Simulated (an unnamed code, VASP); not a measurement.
# SnS2 in two plane-wave programs, part 2 of 2

Wanted: the spread between two codes on one cell, functional and k mesh. The cell is taken from a series of runs on this material, whose earlier steps may have relaxed, scaled, displaced or heated it; both programs get it as it stands.

VASP 6.6.1 and the unnamed code.

So far: The starting structure; VASP: single point, HSE06.

### 3. The unnamed code: single point, HSE06

Level of this step: the unnamed code beside VASP: Kohn-Sham DFT, plane waves, HSE06 (unnamed code).

The unnamed code runs on its PAW soft_1 files.

The same cell, functional, mesh and smearing now go to the unnamed code.

File input.yaml:

```yaml
crystal:
  lattice:
    - [3.63288816, 0.0, 0.0]
    - [-1.81644408, 3.1461734357, 0.0]
    - [0.0, 0.0, 5.8546194666]
  atoms:
    - { symbol: Sn, position: [0.0, 0.0, 0.0] }
    - { symbol: S, position: [0.6666666667, 0.3333333333, 0.7453184843] }
    - { symbol: S, position: [0.3333333333, 0.6666666667, 0.2546815157] }
kpoints:
  mp_grid: { grid: [6, 6, 3] }
scf:
  occupations: { method: fermi_dirac, width: 0.02 }
hamiltonian:
  xc: hse06
  pseudopotentials: { kind: paw, paw: { folder: soft_1 } }
basis:
  ecutwfc: 600
output:
  forces: true
  stress: true
```

Launch:

```sh
$ dft run input.yaml --threads 4 --pin off --max-ram 18432MiB --backend cpu --events-out ev --progress --plain --runs-dir out
```

Numbers of over 12 decimals in the logs are rounded to 6 here.

Log:

```text
Warning: output.stress: scf.convergence.dr2_threshold = 1e-7 eV (the SCF's general default) is looser than the 3e-10 eV advised for a printed stress (1e-10 eV for each atom of the cell: 3). What an SCF threshold leaves in a stress goes as its square root, and in the free energy as the threshold itself, and one threshold admits the most on a small cell: [figures from the program's tests cut] Set scf.convergence.dr2_threshold to 3e-10 eV or tighter. The threshold is an SCF's pass mark: one that does not reach it within its budget of iterations ends unconverged, or closes short of it on a stop that the run arms, and scf.convergence.dr2_threshold's page says what that costs each kind of run
Warning: output.stress: scf.exx.energy_threshold = 1e-6 eV is looser than the 3e-8 eV advised for a stress under a hybrid functional (1e-8 eV for each atom of the cell: 3). Every SCF of the exchange loop can meet its threshold on dr2 while the loop round them stops early: no threshold on dr2 bounds what that leaves in the stress. Set scf.exx.energy_threshold to 3e-8 eV or tighter. The threshold is the loop's pass mark: a loop that does not reach it within its budget of cycles ends unconverged, and scf.exx.energy_threshold's page has the law
Engine: dft, aarch64-unknown-linux-gnu
Pseudopotentials: kind: paw
Pseudopotential: Sn, paw, valence charge 14, recommended cutoff 420 eV (normal), soft_1/Sn.paw
Pseudopotential: S, paw, valence charge 6, recommended cutoff 420 eV (normal), soft_1/S.paw
Functional definition: HSE06
  parameter a = 0.25
  parameter omega = 0.11/bohr
  exchange = pbe_x - a*pbe_x_sr(omega) + a*exact_x_sr(omega)
  correlation = pbe_c
Crystal: 3 atoms, lattice volume = 66.917 Å³
Basis set: ecut = 600 eV, 2273 PW (Γ), exchange–correlation on 60×60×96 points (8 copies of the dense FFT grid, shifted against one another)
Bands: 17, of which v1, the nominal top of the filled ones, is band 13 counted from 1 (12 counted from 0)
Symmetry: 12 space group operations
Space group: P-3m1 (ITA 164), of the structure as read, at distance tolerance 4.1e-5 Å
k-points: 17 of 108
Non-local potential: Sn, projectors of the file, l = 0: 2, l = 1: 2, l = 2: 2, l = 3: 1
Non-local potential: S, projectors of the file, l = 0: 2, l = 1: 2, l = 2: 1
PAW form: soft (Blöchl's): semilocal exchange-correlation on the pseudo side does not see the compensation charge
PAW frozen core: Sn, regenerated for the run's functional, and the local potential with it (the file was generated under x = pbe(κ = 0.804, μ = 0.219515), c = pbe(β = 0.066725))
PAW frozen core: S, regenerated for the run's functional, and the local potential with it (the file was generated under x = pbe(κ = 0.804, μ = 0.219515), c = pbe(β = 0.066725))
PAW one-centre angular grid: Sn, 590 points (default); XC on 64 Gauss nodes
PAW one-centre angular grid: S, 110 points (default); XC on 64 Gauss nodes
Initial density: superposition of atomic densities (chi_scale 0.1, normalization cell, long waves kept (reshape's long-wave potential 0.08 eV rms))
Initial wavefunctions: pseudopotential atomic-orbital guess
Functional: x = pbe(κ = 0.804, μ = 0.219515), c = pbe(β = 0.066725), warm-up for x = pbe(κ = 0.804, μ = 0.219515) + 0.25 (exact − pbe) at short range (hse, ω = 0.207870 Å⁻¹), c = pbe(β = 0.066725); HSE06 as pw.x's `hse` composes it (authors' and Libxc's form: `xc: wpbeh`)
SCF iter   1: F=—  HF=-7829.614089 eV  |F-HF|=—  |Δ(HF+E_count)|=         —  Δρ=3.25e-2  dr2=8.00e-1  ethr=1.00e-1  ⟨swp⟩=4.4  Hψ=835  notcnv=0
preconditioner: auto → none  [insulator: Δε(μ)=1.480 eV  Ē_g=16.254 eV  σ=0.020 eV  W_gap=1.00  n_scr=22 (ndim 8)  ℏωp=23.1 eV  f_vac=0.004  D(μ)=0.00/eV (n_scr^D=0)]
SCF iter   2: F=—  HF=-7829.482475 eV  |F-HF|=—  |Δ(HF+E_count)|=   1.32e-1  Δρ=1.43e-2  dr2=1.47e-1  ethr=3.08e-3  ⟨swp⟩=4.7  Hψ=820  notcnv=0  defer=4
SCF iter   3: F=—  HF=-7829.475386 eV  |F-HF|=—  |Δ(HF+E_count)|=   7.09e-3  Δρ=8.02e-3  dr2=6.30e-2  ethr=5.64e-4  ⟨swp⟩=4.5  Hψ=789  notcnv=0  defer=3
iter 4 solved again at ethr=1.12e-5 eV; its pass at ethr=2.42e-4 eV (dr2=2.91e-3 eV) is discarded
SCF iter   4: F=—  HF=-7829.464225 eV  |F-HF|=—  |Δ(HF+E_count)|=   1.12e-2  Δρ=2.43e-3  dr2=3.02e-3  ethr=1.12e-5  ⟨swp⟩=3.4  Hψ=1408  notcnv=0  defer=1
SCF iter   5: F=-7829.464344 eV  HF=-7829.464335 eV  |F-HF|=9.28e-6  |Δ(HF+E_count)|=   1.10e-4  Δρ=2.54e-4  dr2=3.24e-5  ethr=1.12e-5  ⟨swp⟩=3.0  Hψ=615  notcnv=0  defer=1
SCF 1 stopped early in 5 iterations: F = -7829.464344 eV  dr2 = 3.24e-5
  greatest PAW one-centre occupation: 0.993 electrons in one spin orbital (limit 2), on the Sn atom at site 0 (counted from 0), in its partial waves of l = 2
Initial density: handed on by an earlier stage of this run
Initial wavefunctions: those handed on with the density
Functional: x = pbe(κ = 0.804, μ = 0.219515) + 0.25 (exact − pbe) at short range (hse, ω = 0.207870 Å⁻¹), c = pbe(β = 0.066725); HSE06 as pw.x's `hse` composes it (authors' and Libxc's form: `xc: wpbeh`)
Exchange kernel: α = 0.2500, screened, ω = 0.2079 Å⁻¹, Wigner–Seitz truncation, v(0) = 1044.4672 eV·Å³, q-mesh 6×6×3, nearest image of the exchange supercell L = 17.56 Å, pair-density grid 18×18×30, without the augmentation charges, whose exchange is taken in its separable form by FFT convolution over the k-point mesh (sized by the pseudopotential files, 27×27×48 at the most), smooth part of the exact exchange by density-matrix convolution
Frozen-core exchange: fock
SCF iter   1: F=—  HF=-7834.693333 eV  |F-HF|=—  |Δ(HF+E_count)|=         —  Δρ=5.24e-3  dr2=1.66e-2  ethr=1.24e-6  ⟨swp⟩=8.8  Hψ=1574  notcnv=0
preconditioner: auto → none  [insulator: Δε(μ)=2.240 eV  Ē_g=18.132 eV  σ=0.020 eV  W_gap=1.00  n_scr=22 (ndim 8)  ℏωp=23.1 eV  f_vac=0.019  D(μ)=0.00/eV (n_scr^D=0)]
SCF iter   2: F=—  HF=-7834.688313 eV  |F-HF|=—  |Δ(HF+E_count)|=   5.02e-3  Δρ=1.19e-3  dr2=2.06e-3  ethr=1.24e-6  ⟨swp⟩=4.4  Hψ=995  notcnv=0
SCF iter   3: F=—  HF=-7834.697149 eV  |F-HF|=—  |Δ(HF+E_count)|=   8.84e-3  Δρ=9.26e-4  dr2=3.73e-4  ethr=1.24e-6  ⟨swp⟩=4.3  Hψ=1090  notcnv=0
SCF iter   4: F=—  HF=-7834.697032 eV  |F-HF|=—  |Δ(HF+E_count)|=   1.18e-4  Δρ=7.31e-5  dr2=2.15e-5  ethr=1.24e-6  ⟨swp⟩=2.0  Hψ=510  notcnv=0
SCF iter   5: F=—  HF=-7834.697201 eV  |F-HF|=—  |Δ(HF+E_count)|=   1.69e-4  Δρ=1.10e-4  dr2=5.31e-6  ethr=9.50e-9  ⟨swp⟩=5.1  Hψ=1088  notcnv=0
SCF iter   6: F=-7834.697199 eV  HF=-7834.697199 eV  |F-HF|=1.66e-8  |Δ(HF+E_count)|=   1.81e-6  Δρ=8.51e-6  dr2=3.89e-7  ethr=9.50e-9  ⟨swp⟩=3.0  Hψ=699  notcnv=0
SCF 2 stopped early in 6 iterations: F = -7834.697199 eV  dr2 = 3.89e-7
  Residual-converged pass: ⟨swp⟩=3.9  Hψ=779  notcnv=0  max |occ|·‖R‖ = 6.6e-6 eV (tolerance 6.7e-6 eV)  dr2=3.87e-7  dr2_onsite=2.21e-9  max |Δocc| = 0.0e0
  greatest PAW one-centre occupation: 0.994 electrons in one spin orbital (limit 2), on the Sn atom at site 0 (counted from 0), in its partial waves of l = 2
hybrid outer 1: dexx = +1.038e-2 eV, tail = 2.27e-5 eV
Exchange kernel: α = 0.2500, screened, ω = 0.2079 Å⁻¹, Wigner–Seitz truncation, v(0) = 1044.4672 eV·Å³, q-mesh 6×6×3, nearest image of the exchange supercell L = 17.56 Å, pair-density grid 18×18×30, without the augmentation charges, whose exchange is taken in its separable form by FFT convolution over the k-point mesh (sized by the pseudopotential files, 27×27×48 at the most), smooth part of the exact exchange by density-matrix convolution
Frozen-core exchange: fock
SCF iter   1: F=—  HF=-7834.696870 eV  |F-HF|=—  |Δ(HF+E_count)|=         —  Δρ=4.62e-5  dr2=1.30e-6  ethr=4.37e-7  ⟨swp⟩=4.9  Hψ=698  notcnv=0
preconditioner: auto → none  [insulator: Δε(μ)=2.265 eV  Ē_g=18.177 eV  σ=0.020 eV  W_gap=1.00  n_scr=22 (ndim 8)  ℏωp=23.1 eV  f_vac=0.020  D(μ)=0.00/eV (n_scr^D=0)]
SCF iter   2: F=—  HF=-7834.696870 eV  |F-HF|=—  |Δ(HF+E_count)|=   1.06e-7  Δρ=1.65e-5  dr2=1.56e-7  ethr=4.17e-9  ⟨swp⟩=3.6  Hψ=715  notcnv=0
SCF iter   3: F=—  HF=-7834.696870 eV  |F-HF|=—  |Δ(HF+E_count)|=   6.08e-7  Δρ=9.11e-6  dr2=6.51e-8  ethr=3.11e-10  ⟨swp⟩=4.4  Hψ=937  notcnv=0  defer=1
SCF iter   4: F=—  HF=-7834.696870 eV  |F-HF|=—  |Δ(HF+E_count)|=   1.68e-8  Δρ=1.52e-6  dr2=2.15e-9  ethr=2.35e-10  ⟨swp⟩=2.6  Hψ=530  notcnv=0
SCF iter   5: F=-7834.696870 eV  HF=-7834.696870 eV  |F-HF|=3.41e-10  |Δ(HF+E_count)|=   1.24e-8  Δρ=1.08e-6  dr2=5.99e-10  ethr=3.73e-12  ⟨swp⟩=4.7  Hψ=1055  notcnv=0  defer=3
SCF 3 converged in 5 iterations: F = -7834.696870 eV  dr2 = 5.99e-10
  Residual-converged pass: ⟨swp⟩=3.0  Hψ=575  notcnv=0  max |occ|·‖R‖ = 5.4e-7 eV (tolerance 5.4e-7 eV)  dr2=5.99e-10  dr2_onsite=6.82e-11  max |Δocc| = 0.0e0
hybrid outer 2: dexx = +6.029e-7 eV, tail = 9.87e-9 eV, Δε = 2.94e-3 eV (about 7.31e-5 eV left of the loop's levels), ΔF = 3.21e-3 eV/Å (tail 4.38e-4)
hybrid SCF converged: 2 outer / 11 inner (+5 warm-up), last move |dexx| = 6.03e-7 eV, tail = 9.87e-9 eV
Stability not checked: this state was not tested for a lower state beside it, because the functional holds exact exchange (a hybrid, or Hartree-Fock), whose exchange loop this test does not read (fock_operator; see scf.lower_state_search)
Free energy (F): -7834.696870 eV
Frozen-core exchange: fock
Harris-Foulkes:  -7834.696870 eV  (|F-HF|=3.41e-10)
Internal energy: -7834.696870 eV  (E = F + TS)
E sigma→0 (E₀):  -7834.696870 eV
Fermi energy:    7.249742 eV
--- Per-component energies (eV) ---
  E_band       = -155.631506
  E_kinetic    = 378.434862
  E_local      = -1709.875716  (includes V_loc(G=0)·N_el)
  E_nonlocal   = 211.281753
  E_hartree    = 798.773024
  E_xc         = -243.277319
  E_vxc        = -196.884127  (∫ρ·V_xc dr)
  E_exx        = -59.136340  (= α·E_x^exact, valence–valence)
  E_paw        = -5594.829495  (= ΣΔE_a)
  E_vpaw       = -317.861279  (= ΣTr[D̂ρ^β])
  E_aug_tail   = 0.000039  (compensation charges beyond the density's cutoff)
  E_ewald      = -1616.139858
  E_core_change = 0.072179  (= ΣΔE_core)
  E_smearing   = -0.000000  (= −TS)
  E_closure    = -0.000000  (closes the sum)
  Σ components = -7834.696870   (vs F -7834.696870, Δ=0.00e0)
--- Forces (eV/Å), atoms counted from 1 ---
  atom   1  Sn    -0.00000000    -0.00000000     0.00000000
  atom   2  S      0.00000000     0.00000000     0.53062074
  atom   3  S      0.00000000    -0.00000000    -0.53062074
  max |Σ_I F_I| component: 4.60e-31 eV/Å
--- Stress (GPa, compression-positive) ---
        0.817623       0.000000      -0.000000
       -0.000000       0.817623      -0.000000
        0.000000      -0.000000      -0.883628
  P = ⅓ Tr σ = 0.2505 GPa (2.505 kbar)
--- Band table (eV; the first three rows and the last of 17) ---
  k-point 0: bands = [... 9 lower, 5.5407, 5.8357, 5.8357, 6.1211, 9.0507]
  k-point 1: bands = [... 9 lower, 5.4475, 5.4475, 5.9706, 5.9706, 10.0829]
  k-point 2: bands = [... 9 lower, 4.7052, 4.7085, 6.0913, 6.0953, 10.0376]
  k-point 16: bands = [... 9 lower, 1.8053, 2.3323, 5.4712, 5.4712, 9.8357]
  guard bands above this table: 3 of the run's 17 bands. The solve was not asked for them (output.publish_guard_bands: true or output.eigenvalues: true publishes all)
```

Together with a second run for the bands (not shown), it took 11 min on 4 threads of Arm Neoverse N1, shared host.

In the SCF lines HF is the Harris–Foulkes energy and dr2 the Hartree energy of the density residual, in eV; the loop may stop once dr2 is under the threshold and the program's other checks hold. Hψ counts applications of the Hamiltonian.

The run ends at a pressure of 0.25 GPa, with forces up to 0.53 eV/Å.

### 4. Comparison

Known differences besides the potentials themselves: exact exchange at q = 0 is treated differently, which shows on coarse meshes; VASP keeps PBE cores, the unnamed code makes them for the functional; the cutoff is 600 eV in the unnamed code and 400 eV in VASP; VASP takes a coarser grid for exact exchange (PRECFOCK = Fast). Total energies have different zeros and are not compared.

Both answers:

| quantity | unnamed code | VASP | difference |
| --- | --- | --- | --- |
| pressure (GPa) | 0.25 | 0.07 | +0.19 |
| gap on the k mesh (eV) | 2.265 | 2.275 | -0.010 |

Forces (eV/Å; atoms numbered as in POSCAR):

| atom | unnamed code x, y, z | VASP x, y, z |
| --- | --- | --- |
| Sn1 | 0.000, 0.000, 0.000 | 0.000, 0.000, 0.000 |
| S2 | 0.000, 0.000, 0.531 | 0.000, 0.000, 0.541 |
| S3 | 0.000, 0.000, -0.531 | 0.000, 0.000, -0.541 |

The forces differ by 5.1 meV/Å r.m.s., which is 2.0 % of the r.m.s. force of 0.255 eV/Å (both taken over all components). A gap on the mesh is an upper bound, since the band edges may lie between its points.

### 5. Outcome

```json
{
  "r.m.s. force difference (single point, HSE06)": "2.0 % of the r.m.s. force"
}
```

The r.m.s. force difference is 2.0 % of the r.m.s. force (single point, HSE06), within the 3 % picked in this series as the mark of a large difference. How closely two codes agree says nothing of how well the functional describes the real material.

[Lines on the potential files, build, host, timing and source positions are cut from VASP's logs without a mark.]

[Logs are printed without paths, hosts, clocks, repeated set-up lines and the standing remarks that a program may print on its own settings, such as how far it seeks lower states.]

[Hosts, paths, dates, database ids (printed as entryN), source tags and the programs' standing remarks are cut or masked in the printed files.]

[VASP runs that did not converge can be left out without a line of their own.]
